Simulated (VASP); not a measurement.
# A few sheets of TaSeS: what the settings do to the level below the vacuum, part 2 of 2

Aim: find which settings matter for a slab model of a few sheets of TaSeS, and what they cost.

VASP 6.6.1, plane waves and PAW; the level of theory is named at each step.

So far, highest filled level below the vacuum (eV): step 2 (the base run, PBEsol) 5.19; step 12 (a lower cutoff, ENCUT 280, PBEsol) 5.19; step 13 (another smearing width, SIGMA 0.02, PBEsol) 5.21; step 14 (another smearing width, SIGMA 0.4, PBEsol) 5.16; step 15 (another level, functional LDA, disp none) 5.39.

### 18. Another level, functional optB88-vdW, disp nonlocal

This step: optB88-vdW; plane waves and PAW (S, Ta, Se) (VASP 6.6.1).

INCAR

```
SYSTEM = TaSeS
PREC = Normal
ENCUT = 350
EDIFF = 1E-06
NELM = 120
ISMEAR = 0
SIGMA = 0.05
LREAL = .FALSE.
ALGO = Normal
GGA = BO
AGGAC = 0
LUSE_VDW = .TRUE.
PARAM1 = 0.1833333333
PARAM2 = 0.22
LASPH = .TRUE.
NBANDS = 23
LORBIT = 11
LWAVE = .FALSE.
LCHARG = .FALSE.
KPAR = 4
IDIPOL = 3
LDIPOL = .TRUE.
DIPOL = 0.5 0.5 0.501
LVHAR = .TRUE.
LVACPOTAV = .TRUE.
```

POSCAR

```
TaSeS
1.0
    3.4333277680      0.0000000000      0.0000000000
   -1.7166638840      2.9733490670      0.0000000000
    0.0000000000      0.0000000000     24.6100817206
S Ta Se
2 2 2
Direct
    0.3333333330      0.6666666670      0.6952468470
    0.3333333330      0.6666666670      0.4351928550
    0.0000000000      0.0000000000      0.6341606840
    0.0000000000      0.0000000000      0.3741066920
    0.6666666670      0.3333333330      0.5648071450
    0.6666666670      0.3333333330      0.3047531530
```

KPOINTS

```
Automatic mesh
0
Gamma
9 9 1
0 0 0
```

Potentials, in the order of the species: S, Ta and Se (PBE family, release 64).

Command:

```console
$ mpirun -np 4 vasp_std
```

It took 1.8 min on 4 MPI ranks of Intel Xeon Platinum 8259CL at 2.50GHz (Skylake/Cascade Lake), shared host; peak memory 1.6 GiB.

Against the base run its depth below the vacuum changes by +0.19 eV.

### 19. Another level, functional r2SCAN, disp none

This step: r2SCAN; plane waves and PAW (S, Ta, Se) (VASP 6.6.1).

Edit INCAR of step 18 so:

```diff
@@ -9,7 +9,3 @@
 ALGO = Normal
-GGA = BO
-AGGAC = 0
-LUSE_VDW = .TRUE.
-PARAM1 = 0.1833333333
-PARAM2 = 0.22
+METAGGA = R2SCAN
 LASPH = .TRUE.
```

POSCAR is that of step 18.

KPOINTS is that of step 18.

Command:

```console
$ mpirun -np 4 vasp_std
```

Wall time 40 s (4 MPI ranks); peak memory 0.82 GiB.

Against the base run its depth below the vacuum changes by +0.04 eV.

### 20. The series together

Times are for 4 MPI ranks of Intel Xeon Platinum 8259CL at 2.50GHz (Skylake/Cascade Lake), shared host. The runs compared:

```csv
no.,functional,highest filled level below the vacuum (eV),time,memory (GiB)
1,LDA,5.390,12 s,0.7
2,PBE,5.146,14 s,0.79
3,RPBE,5.057,15 s,0.79
4,optB88-vdW,5.382,1.8 min,1.6
5,r2SCAN,5.233,40 s,0.82
```

### 21. With spin orbit coupling

This step: PBEsol, spin-orbit coupling; plane waves and PAW (S, Ta, Se) (VASP 6.6.1).

For heavy elements spin-orbit coupling shifts the highest filled levels.

Edit INCAR of step 19 so:

```diff
@@ -9,5 +9,10 @@
 ALGO = Normal
-METAGGA = R2SCAN
+GGA = PS
+LNONCOLLINEAR = .TRUE.
+MAGMOM = 0 0 0 0 0 0 0 0 0 0 0 0 0 0 0 0 0 0
+NBANDS = 46
+GGA_COMPAT = .FALSE.
 LASPH = .TRUE.
-NBANDS = 23
+LSORBIT = .TRUE.
+LMAXMIX = 4
 LORBIT = 11
```

POSCAR is that of step 19.

KPOINTS is that of step 19.

Command:

```console
$ mpirun -np 4 vasp_ncl
```

Elapsed: 92 s, on 4 MPI ranks; peak memory 1.9 GiB; 6 min of CPU time.

LASPH is switched on together with spin-orbit coupling, so the change from the scalar run holds both.

Numbers from this step:

- electronic cycles: 31
- free energy (TOTEN): -47.45 eV
- energy at zero smearing: -47.45 eV
- Fermi energy: -0.0876 eV
- dipole moment: 0, 0, 0.02081 e·Å
- vacuum levels: 5.096, 4.727 eV
- work functions of the upper and lower face: 5.184, 4.815 eV
- highest filled level below the vacuum: 5.184 eV

The spin moment in the PAW sphere vanishes on all atoms.

Against the base run its depth below the vacuum changes by -0.01 eV.

### 22. All levels side by side

Times are for 4 MPI ranks of Intel Xeon Platinum 8259CL at 2.50GHz (Skylake/Cascade Lake), shared host. Results by setting:

| no. | run | electronic cycles | bands | irreducible k-points | free energy (TOTEN) (eV) | eigenvalues first band | time | memory (GiB) |
| --- | --- | --- | --- | --- | --- | --- | --- | --- |
| 1 | base run | 29 | 23 | 12 | -47.15 | 5 | 13 s | 0.77 |
| 2 | series over the cutoff | 26 | 23 | 12 | -47.06 | 5 | 6.2 s | 0.56 |
| 3 | series over the cutoff | 29 | 23 | 12 | -47.13 | 5 | 10 s | 0.67 |
| 4 | series over the smearing | 28 | 23 | 12 | -47.15 | 5 | 13 s | 0.79 |
| 5 | series over the smearing | 28 | 23 | 12 | -47.29 | 5 | 13 s | 0.78 |
| 6 | with spin orbit coupling | 31 | 46 | 19 | -47.45 | 21 | 92 s | 1.9 |

### 23. All runs together

This step: slab, study of settings, base PBEsol; plane waves and PAW (VASP 6.6.1).

Derived from the runs above.

Numbers from this step:

```
highest filled level below the vacuum : 5.191 eV
```

Energies of other functionals are not comparable and are left out. All runs:

```csv
change from the base run,level below the vacuum (eV),shift (eV),energy change (meV/atom),core seconds
base,5.191,0,0,52.8
mesh 3 x 3,5.61,0.42,14.4,21.6
mesh 6 x 6,5.066,-0.125,12.1,40.8
mesh 12 x 12,5.109,-0.081,-2.7,68
vacuum 5 A,-,-,0.9,27.2
vacuum 8 A,5.164,-0.027,0.1,29.6
vacuum 24 A,5.193,0.002,0,60.8
cutoff 210 eV,5.171,-0.019,15.2,24.8
cutoff 280 eV,5.189,-0.002,3.2,40.8
smearing 0.02 eV,5.214,0.024,0.2,52
smearing 0.4 eV,5.157,-0.033,-2,50.4
LDA,5.39,0.2,-,47.2
PBE,5.146,-0.045,-,57.6
RPBE,5.057,-0.134,-,60
optB88-vdW,5.382,0.192,-,420
r2SCAN,5.233,0.043,-,160
spin-orbit coupling,5.184,-0.007,-,368
```

### 24. Outcome

| Item | Value |
| --- | --- |
| highest filled level below the vacuum | 5.19 eV |

**Reading.** The base run puts the highest filled level 5.19 eV below the vacuum at the upper face. Among the meshes tried the largest shift is 0.42 eV (mesh 3 x 3, at 0.41 times the cost). Among the vacuum widths the largest shift is -0.03 eV (vacuum 8 A, at 0.56 times the cost). Among the lower cutoffs the largest shift is -0.02 eV (cutoff 210 eV, at 0.47 times the cost). Among the smearing widths the largest shift is -0.03 eV (smearing 0.4 eV, at 0.95 times the cost). With vacuum 5 A the program printed no vacuum level, so no level is given there, and the line on vacuum widths holds for the others alone. The densest mesh still moves the level by -0.08 eV, so the base mesh is converged no better than that. The functionals span 0.33 eV, from RPBE to LDA. The program warns that it found no field-free region at its default tolerance, also in runs whose level could not be checked against a flat part of the potential; that adds doubt to those levels. The thickness of the slab was not varied, and the small cell can't reconstruct. The run with spin-orbit coupling also switches on LASPH, which the base run lacks. Costs come from a shared host, and the base run also writes a finer density of states, so small ratios mean little. All runs hold the atoms as cut and share one family of PAW data sets, so relaxation and each functional's own lattice are left out. LASPH is on in the runs with optB88-vdW and r2SCAN and off in those with LDA, PBE, PBEsol and RPBE, so these rows differ in more than the functional.

[Lines on the potential files, build, host, timing and source positions are cut from VASP's logs without a mark.]

[Logs are printed without paths, hosts, clocks, repeated set-up lines and the standing remarks that a program may print on its own settings, such as how far it seeks lower states.]

[Hosts, paths, dates, database ids (printed as entryN), source tags and the programs' standing remarks are cut or masked in the printed files.]

[In band tables of VASP the shares of atoms and orbitals are scaled to a sum of 1 inside the atoms' spheres.]

[Runs that stopped without an error message from VASP are left out.]

[VASP counts the dipole in electrons times Å, so a positive number points the physical dipole along −c.]
